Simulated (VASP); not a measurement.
# Si31O (a cell with a defect) in VASP: a series of runs

The runs below take Si31O (a cell with a defect) through single point, with PBE.

Everything below comes from runs of VASP 6.6.1. Logs are shortened: lines on timing, memory, paths and dates and some standing lists are left out, and cuts for length are marked.

### Step 1. The cell of the first run

The cell holds a defect, 32 atoms: a = 9.474 Å, b = 9.474 Å, c = 9.474 Å, α = 109.47°, β = 109.47°, γ = 109.47°.

### Step 2. Single point, PBE, collinear spin

INCAR reads:

```
SYSTEM = Si31O
  ALGO = Normal
  EDIFF = 1E-6
  ENCUT = 520
  GGA = PE
  GGA_COMPAT = .FALSE.
  ISIF = 2
  ISMEAR = 0
  ISPIN = 2
  LASPH = .TRUE.
  LCHARG = .TRUE.
  LELF = .TRUE.
  LORBIT = 11
  LREAL = Auto
  LVHAR = .TRUE.
  LWAVE = .FALSE.
  MAGMOM = 0.02 0.02 0.01 0.01 0.02 0.02 0 0.02 0.02 0.16 0.16 0.02 0.02 0.01 0.02 0.16 0.03 0 0.03 0.01 0.01 0.01 0 0 0.03 0.01 0.01 0.01 0.01 0.01 0.01 0.1
  NBANDS = 91
  NELECT = 132.0
  NELM = 200
  NUPDOWN = 2.0
  PREC = Accurate
  SIGMA = 0.01
```

KPOINTS reads:

```
Automatic mesh
0
Gamma
  1 1 1
  0.25 0.25 0.25
```

POSCAR reads:

```
Si31O
1.0
   -5.4697269700      5.4697269700      5.4697269700
    5.4697269700     -5.4697269700      5.4697269700
    5.4697269700      5.4697269700     -5.4697269700
Si O
31 1
Direct
   -0.0002742609     -0.0007846797      0.2476646663
   -0.0002742609      0.2476646663     -0.0007846797
   -0.0018942419      0.5000000000      0.7492114158
   -0.0018942419      0.7492114158      0.5000000000
    0.2502115352     -0.0002388977     -0.0002388977
    0.2520610729      0.2515506541      0.7523353337
    0.2516537270      0.5000000000      0.5000000000
    0.2520610729      0.7523353337      0.2515506541
    0.5005104188      0.0007846797      0.7484493459
    0.5023076507      0.2681569320      0.5000000000
    0.5023076507      0.5000000000      0.2681569320
    0.5005104188      0.7484493459      0.0007846797
    0.7504504329      0.0002388977      0.5000000000
    0.7488943422      0.2507885842      0.2507885842
    0.7504504329      0.5000000000      0.0002388977
    0.7341507188      0.7318430680      0.7318430680
    0.0005321041     -0.0002822663      0.5000000000
   -0.0013474370      0.2512341152      0.2512341152
    0.0005321041      0.5000000000     -0.0002822663
   -0.0043082876      0.7513411381      0.7513411381
    0.2559425847      0.0069933940      0.2548484712
    0.2559425847      0.2548484712      0.0069933940
    0.2474184478      0.5000000000      0.7487658848
    0.2474184478      0.7487658848      0.5000000000
    0.5008143704      0.0002822663      0.0002822663
    0.5010941135      0.2521449228      0.7451515288
    0.5010941135      0.7451515288      0.2521449228
    0.7489491907     -0.0069933940      0.7478550772
    0.7443505743      0.2486588619      0.5000000000
    0.7443505743      0.5000000000      0.2486588619
    0.7489491907      0.7478550772     -0.0069933940
    0.4261228557      0.5000000000      0.5000000000
```

Potentials or basis: VASP PAW PBE potentials, release 64 (Si, O).

On the command line:

```
$ cat potpaw_PBE.64/Si/POTCAR potpaw_PBE.64/O/POTCAR > POTCAR
$ mpirun -np 1 vasp_std > vasp.out
```

OUTCAR:

```text
SYSTEM = Si31O
   EDIFF = 1E-6
   ENCUT = 520
   GGA = PE
   ISIF = 2
   ISMEAR = 0
   ISPIN = 2
   LASPH = .TRUE.
   LORBIT = 11
   LREAL = Auto
   NELECT = 132.0
   NELM = 200
   NUPDOWN = 2.0
   PREC = Accurate

 ion  position               nearest neighbor table
   1  1.000  0.999  0.248-  18 2.38  21 2.38  17 2.39  31 2.39
   2  1.000  0.248  0.999-  18 2.38  22 2.38  19 2.39  28 2.39
   3  0.998  0.500  0.749-  23 2.36  19 2.37  20 2.38  29 2.38
   4  0.998  0.749  0.500-  24 2.36  17 2.37  20 2.38  30 2.38
   5  0.250  1.000  1.000-  25 2.37  20 2.37  22 2.38  21 2.38
   6  0.252  0.252  0.752-  23 2.38  26 2.38  17 2.39  22 2.39
[... 24 lines left out ...]
  31  0.749  0.748  0.993-  15 2.38  16 2.38  12 2.38   1 2.39
  32  0.426  0.500  0.500-   7 1.65  10 2.53  11 2.53  16 2.53

  LATTYP: Found a body centered cubic cell.
 ALAT       =    10.9394539400

  Lattice vectors:

 A1 = (  -5.4697269700,   5.4697269700,   5.4697269700)
 A2 = (   5.4697269700,  -5.4697269700,   5.4697269700)
 A3 = (   5.4697269700,   5.4697269700,  -5.4697269700)

Analysis of symmetry for initial positions (statically):
=====================================================================
 Subroutine PRICEL returns:
 Original cell was already a primitive cell.

 Routine SETGRP: Setting up the symmetry group for a
 body centered cubic supercell.

 Subroutine GETGRP returns: Found  6 space group operations
 (whereof  2 operations were pure point group operations)
 out of a pool of 48 trial point group operations.

The static configuration has the point symmetry C_1h.
 The point group associated with its full space group is C_3v.

Analysis of symmetry for dynamics (positions and initial velocities):
=====================================================================
 Subroutine PRICEL returns:
 Original cell was already a primitive cell.

 Routine SETGRP: Setting up the symmetry group for a
 body centered cubic supercell.

 Subroutine GETGRP returns: Found  6 space group operations
 (whereof  2 operations were pure point group operations)
 out of a pool of 48 trial point group operations.

The dynamic configuration has the point symmetry C_1h.
 The point group associated with its full space group is C_3v.

Analysis of structural, dynamic, and magnetic symmetry:
=====================================================================
 Subroutine PRICEL returns:
 Original cell was already a primitive cell.

 Routine SETGRP: Setting up the symmetry group for a
 body centered cubic supercell.

 Subroutine GETGRP returns: Found  6 space group operations
 (whereof  2 operations were pure point group operations)
 out of a pool of 48 trial point group operations.

The overall configuration has the point symmetry C_1h.
 The point group associated with its full space group is C_3v.

 Subroutine INISYM returns: Found  6 space group operations
 (whereof  2 operations are pure point group operations),
 and found     1 'primitive' translations

----------------------------------------------------------------------------------------

                                     Primitive cell

  volume of cell :     654.5713

  direct lattice vectors                    reciprocal lattice vectors
    -5.469726970  5.469726970  5.469726970     0.000000000  0.091412241  0.091412241
     5.469726970 -5.469726970  5.469726970     0.091412241  0.000000000  0.091412241
     5.469726970  5.469726970 -5.469726970     0.091412241  0.091412241  0.000000000

  length of vectors
     9.473845016  9.473845016  9.473845016     0.129276431  0.129276431  0.129276431

  position of ions in fractional coordinates (direct lattice)
     0.999725739  0.999215320  0.247664666
     0.999725739  0.247664666  0.999215320
     0.998105758  0.500000000  0.749211416
     0.998105758  0.749211416  0.500000000
     0.250211535  0.999761102  0.999761102
     0.252061073  0.251550654  0.752335334
[... 24 lines left out ...]
     0.748949191  0.747855077  0.993006606
     0.426122856  0.500000000  0.500000000

  ion indices of the primitive-cell ions
   primitive index   ion index
                 1           1
                 2           2
                 3           3
                 4           4
                 5           5
                 6           6
[... 24 lines left out ...]
                31          31
                32          32

----------------------------------------------------------------------------------------

 KPOINTS: Automatic mesh

Automatic generation of k-mesh.
 Grid dimensions read from file:
 generate k-points for:    1    1    1

 Generating k-lattice:

  Cartesian coordinates                     Fractional coordinates (reciprocal lattice)
     0.000000000  0.091412241  0.091412241     1.000000000  0.000000000  0.000000000
     0.091412241  0.000000000  0.091412241     0.000000000  1.000000000  0.000000000
     0.091412241  0.091412241  0.000000000     0.000000000  0.000000000  1.000000000

[... 52 lines left out ...]
     AMIX_MAG =   1.60;   BMIX_MAG =  1.00
  volume/ion in A,a.u.               =      20.46       138.04
  Fermi-wavevector in a.u.,A,eV,Ry     =   0.960020  1.814176 12.539664  0.921639
  Thomas-Fermi vector in A             =   2.089268
   LORBIT       =     11    0 simple, 1 ext, 2 COOP (PROOUT), +10 PAW based schemes
   GGA     = PE    functional components
   LHFCALC =     F    Hartree Fock is set to
   AEXX    =    0.0000 exact exchange contribution
   IVDW    =     0    specifies the selected vdW correction
   LEPSILON=     F    determine dielectric tensor
   LRPA    =     F    only Hartree local field effects (RPA)
 spin polarized calculation
 Gauss-broadening in eV      SIGMA  =   0.01
  energy-cutoff  :      520.00
  volume of cell :      654.57
 maximum number of plane-waves:     17604
 NGX is ok and might be reduce to    70
   NGX = 35   NGY = 35   NGZ = 35

 number of electron     132.0000004 magnetization       2.0000013

 Free energy of the ion-electron system (eV)
  ---------------------------------------------------
  ext. energy  EPLUGINS =         0.00000000
  ---------------------------------------------------
  free energy    TOTEN  =      -158.78617058 eV

  energy without entropy =     -158.78617058  energy(sigma->0) =     -158.78617058

 E-fermi :   5.1941     XC(G=0):  -9.3302

 val. band max:        6.0768051428   @ k =   0.2500   0.2500   0.2500
 cond. band min:       6.4294865243   @ k =   0.2500   0.2500   0.2500
 fundamental gap:      0.3526813815
 Fermi energy:         6.1288535062

 spin component 1

 k-point     1 :       0.2500    0.2500    0.2500
  band No.  band energies     occupation
      1     -13.2198      1.00000
      2      -5.6305      1.00000
      3      -5.6293      1.00000
      4      -5.6293      1.00000
      5      -5.2454      1.00000
      6      -3.7891      1.00000
[... 70 lines left out ...]
     77       7.1376      0.00000
     78       7.2154      0.00000
 Fermi energy:         5.1940924617

 spin component 2

 k-point     1 :       0.2500    0.2500    0.2500
  band No.  band energies     occupation
      1     -13.0508      1.00000
      2      -5.5921      1.00000
      3      -5.5842      1.00000
      4      -5.5842      1.00000
      5      -5.1930      1.00000
      6      -3.7628      1.00000
[... 70 lines left out ...]
     77       7.1907      0.00000
     78       7.2950      0.00000
 [bands above 78 left out]

------------------------ aborting loop because EDIFF is reached ----------------------------------------

  FORCE on cell =-STRESS in cart. coord.  units (eV):
  Direction    XX          YY          ZZ          XY          YZ          ZX
  --------------------------------------------------------------------------------------
  -------------------------------------------------------------------------------------
  Total       15.3592258     15.3592258     15.3592258     -2.0431046      2.0431046     -2.0431046
  in kB       37.5943839     37.5943839     37.5943839     -5.0008549      5.0008549     -5.0008549
  external PRESSURE =      37.5943839 kB  Pullay stress =       0.0000000 kB

 VOLUME and BASIS-vectors are now :
 -----------------------------------------------------------------------------
  energy-cutoff  :      520.00
  volume of cell :      654.57
      direct lattice vectors                 reciprocal lattice vectors
    -5.469726970  5.469726970  5.469726970     0.000000000  0.091412241  0.091412241
     5.469726970 -5.469726970  5.469726970     0.091412241  0.000000000  0.091412241
     5.469726970  5.469726970 -5.469726970     0.091412241  0.091412241  0.000000000

 POSITION                                       TOTAL-FORCE (eV/Angst)
 -----------------------------------------------------------------------------------
      1.35187      1.35745      9.57900         0.000775      0.000353     -0.001248
      1.35187      9.57900      1.35745         0.000775     -0.001248      0.000353
      1.37348      6.82248      4.09625        -0.004093      0.000856      0.004093
      1.37348      4.09625      6.82248        -0.004093      0.004093      0.000856
      9.56825      1.36859      1.36859         0.000209     -0.000181     -0.000181
      4.11228      4.11786     -1.36045        -0.000353     -0.000775     -0.001248
[... 24 lines left out ...]
      5.42549      5.43746      2.75564        -0.001112     -0.005264      0.003199
      3.13895      2.33078      2.33078        -0.066997      0.066997      0.066997
 -----------------------------------------------------------------------------------
    total drift:                               -0.000165      0.000166      0.000166

  FREE ENERGIE OF THE ION-ELECTRON SYSTEM (eV)
  ---------------------------------------------------
  free  energy   TOTEN  =      -158.7861705760 eV

  energy  without entropy=     -158.7861705760  energy(sigma->0) =     -158.78617058

 total charge

# of ion       s       p       d       tot
------------------------------------------
    1        0.745   0.938   0.000   1.683
    2        0.745   0.938   0.000   1.683
    3        0.746   0.946   0.000   1.692
    4        0.746   0.946   0.000   1.692
    5        0.749   0.942   0.000   1.692
    6        0.745   0.938   0.000   1.683
[... 24 lines left out ...]
   31        0.744   0.936   0.000   1.680
   32        1.606   3.391   0.000   4.997
--------------------------------------------------
tot         24.871  32.256   0.000  57.126

 magnetization (x)

# of ion       s       p       d       tot
------------------------------------------
    1        0.001   0.010   0.000   0.011
    2        0.001   0.010   0.000   0.011
    3        0.002   0.002   0.000   0.003
    4        0.002   0.002   0.000   0.003
    5        0.006   0.010   0.000   0.016
    6        0.001   0.010   0.000   0.011
[... 24 lines left out ...]
   31        0.000   0.007   0.000   0.007
   32        0.002   0.091   0.000   0.092
--------------------------------------------------
tot          0.245   0.547   0.000   0.792
```

Wall time 7.6 min (1 thread of Oxide Virtual Turin-like, shared host); peak memory 0.9 GiB.

What came out:

```
Free energy                                           : -158.7862 eV
Largest force                                         : 0.123 eV/Å
Net moment                                            : 2.00 μB per cell
Site moments                                          : Si +0.01, +0.00, +0.02, +0.14 (each value once); O +0.09 μB
Valence electrons inside the program's atomic spheres : Si 1.68, 1.69, 1.67, 1.63, 1.70 (each value once); O 5.00
```

Forces in eV/Å, atoms in the order of the input:
```
Si   0.001  0.000 -0.001
Si   0.001 -0.001  0.000
Si  -0.004  0.001  0.004
Si  -0.004  0.004  0.001
Si   0.000  0.000  0.000
Si   0.000 -0.001 -0.001
Si   0.071 -0.071 -0.071
Si   0.000 -0.001 -0.001
Si   0.001  0.000 -0.001
Si  -0.002  0.002 -0.004
Si  -0.002 -0.004  0.002
Si   0.001 -0.001  0.000
Si   0.000  0.000  0.000
Si  -0.001  0.004  0.004
Si   0.000  0.000  0.000
Si   0.004  0.002  0.002
Si  -0.002  0.002  0.001
Si   0.002  0.000  0.000
Si  -0.002  0.001  0.002
Si   0.001 -0.002 -0.002
Si   0.005  0.003  0.001
Si   0.005  0.001  0.003
Si   0.000 -0.002  0.000
Si   0.000  0.000 -0.002
Si  -0.001  0.002  0.002
Si  -0.003 -0.005  0.001
Si  -0.003  0.001 -0.005
Si  -0.001  0.003 -0.005
Si   0.002 -0.002 -0.001
Si   0.002 -0.001 -0.002
Si  -0.001 -0.005  0.003
O   -0.067  0.067  0.067
```

Caveat: the k points lie up to 0.81 Å⁻¹ apart, too coarse for converged energies, forces and pressures; the cell carries a net charge on a neutralising background, which shifts energy and pressure; the cell is charged against a uniform background, so pressure and absolute levels hang on convention; the moment is held away from its start; the total moment is fixed, so each spin has its own Fermi level and the state may be an excited one.

### Step 3. Single point, PBE, collinear spin

INCAR reads:

```
  PREC = Accurate
  ENCUT = 520
  EDIFF = 1E-6
  ISMEAR = 0
  SIGMA = 0.01
  LREAL = Auto
  LASPH = T
  NELM = 200
  ALGO = Normal
  ISIF = 2
  LWAVE = F
  LCHARG = F
  ISPIN = 2
  MAGMOM = 0.02 0.02 0.04 0.04 0.02 0.02 0.02 0.02 0.02 0.08 0.08 0.02 0.02 0.04 0.02 0.08 0.03 0.03 0.03 0.03 0.01 0.01 0.03 0.03 0.03 0.01 0.01 0.01 0.03 0.03 0.01 0.03
  LORBIT = 11
  NUPDOWN = 2.0
  GGA = PE
  NELECT = 128.0
  NBANDS = 91
  GGA_COMPAT = F
```

KPOINTS is that of step 2.

POSCAR reads:

```
Si31O
1.0
   -5.4697269700      5.4697269700      5.4697269700
    5.4697269700     -5.4697269700      5.4697269700
    5.4697269700      5.4697269700     -5.4697269700
Si O
31 1
Direct
   -0.0046440907     -0.0019908207      0.2465730926
   -0.0046440907      0.2465730926     -0.0019908207
    0.0016567366      0.5000000000      0.7469288587
    0.0016567366      0.7469288587      0.5000000000
    0.2443155188     -0.0015039398     -0.0015039398
    0.2487828168      0.2514360867      0.7534269074
    0.2813718884      0.5000000000      0.5000000000
    0.2487828168      0.7534269074      0.2514360867
    0.4973467300      0.0019908207      0.7485639133
    0.4936886330      0.2575794489      0.5000000000
    0.4936886330      0.5000000000      0.2575794489
    0.4973467300      0.7485639133      0.0019908207
    0.7458194586      0.0015039398      0.5000000000
    0.7547278779      0.2530711413      0.2530711413
    0.7458194586      0.5000000000      0.0015039398
    0.7361091841      0.7424205511      0.7424205511
   -0.0027610102      0.0004959909      0.5000000000
    0.0082884972      0.2550255106      0.2550255106
   -0.0027610102      0.5000000000      0.0004959909
   -0.0104194970      0.7450146507      0.7450146507
    0.2463419848      0.0043702335      0.2501411052
    0.2463419848      0.2501411052      0.0043702335
    0.2532629866      0.5000000000      0.7449744894
    0.2532629866      0.7449744894      0.5000000000
    0.4967429989     -0.0004959909     -0.0004959909
    0.4962008796      0.2542291283      0.7498588948
    0.4962008796      0.7498588948      0.2542291283
    0.7419717513     -0.0043702335      0.7457708717
    0.7445658524      0.2549853493      0.5000000000
    0.7445658524      0.5000000000      0.2549853493
    0.7419717513      0.7457708717     -0.0043702335
    0.4734860741      0.5000000000      0.5000000000
```

Potentials or basis: VASP PAW PBE potentials, release 64 (Si, O).

On the command line:

```
$ cat potpaw_PBE.64/Si/POTCAR potpaw_PBE.64/O/POTCAR > POTCAR
$ mpirun -np 1 vasp_std > vasp.out
```

Run time: 7.4 min. Hardware: 1 thread of Oxide Virtual Turin-like, shared host; peak memory 0.9 GiB.

It converged, with:

```yaml
Free_energy: -181.1597 eV
Largest_force: 0.017 eV/Å
Net_moment: 2.00 μB per cell
Site_moments: Si +0.02, +0.03, +0.05, +0.07, +0.01 (each value once); O +0.02 μB
Valence_electrons_inside_the_program's_atomic_spheres: Si 1.66, 1.65, 1.56, 1.57, 1.64, 1.67 (each value once); O 4.90
```

Forces in eV/Å, atoms in the order of the input:
```
Si   0.002  0.001  0.003
Si   0.002  0.003  0.001
Si   0.004  0.008 -0.004
Si   0.004 -0.004  0.008
Si   0.005  0.003  0.003
Si  -0.001 -0.002  0.003
Si   0.010 -0.010 -0.010
Si  -0.001  0.003 -0.002
Si  -0.003  0.001 -0.002
Si   0.005 -0.005  0.002
Si   0.005  0.002 -0.005
Si  -0.003 -0.002  0.001
Si  -0.003  0.003 -0.005
Si  -0.008 -0.004 -0.004
Si  -0.003 -0.005  0.003
Si  -0.002 -0.005 -0.005
Si   0.000  0.000  0.002
Si   0.013  0.000  0.000
Si   0.000  0.002  0.000
Si  -0.008  0.001  0.001
Si  -0.004  0.001 -0.002
Si  -0.004 -0.002  0.001
Si   0.000 -0.013  0.000
Si   0.000  0.000 -0.013
Si  -0.002  0.000  0.000
Si  -0.001  0.004 -0.002
Si  -0.001 -0.002  0.004
Si   0.002  0.001  0.004
Si  -0.001  0.001  0.008
Si  -0.001  0.008  0.001
Si   0.002  0.004  0.001
O   -0.008  0.008  0.008
```

Caveat: the k points lie up to 0.81 Å⁻¹ apart, too coarse for converged energies, forces and pressures; the cell carries a net charge on a neutralising background, which shifts energy and pressure; the cell is charged against a uniform background, so pressure and absolute levels hang on convention; the moment is held away from its start; the total moment is fixed, so each spin has its own Fermi level and the state may be an excited one.
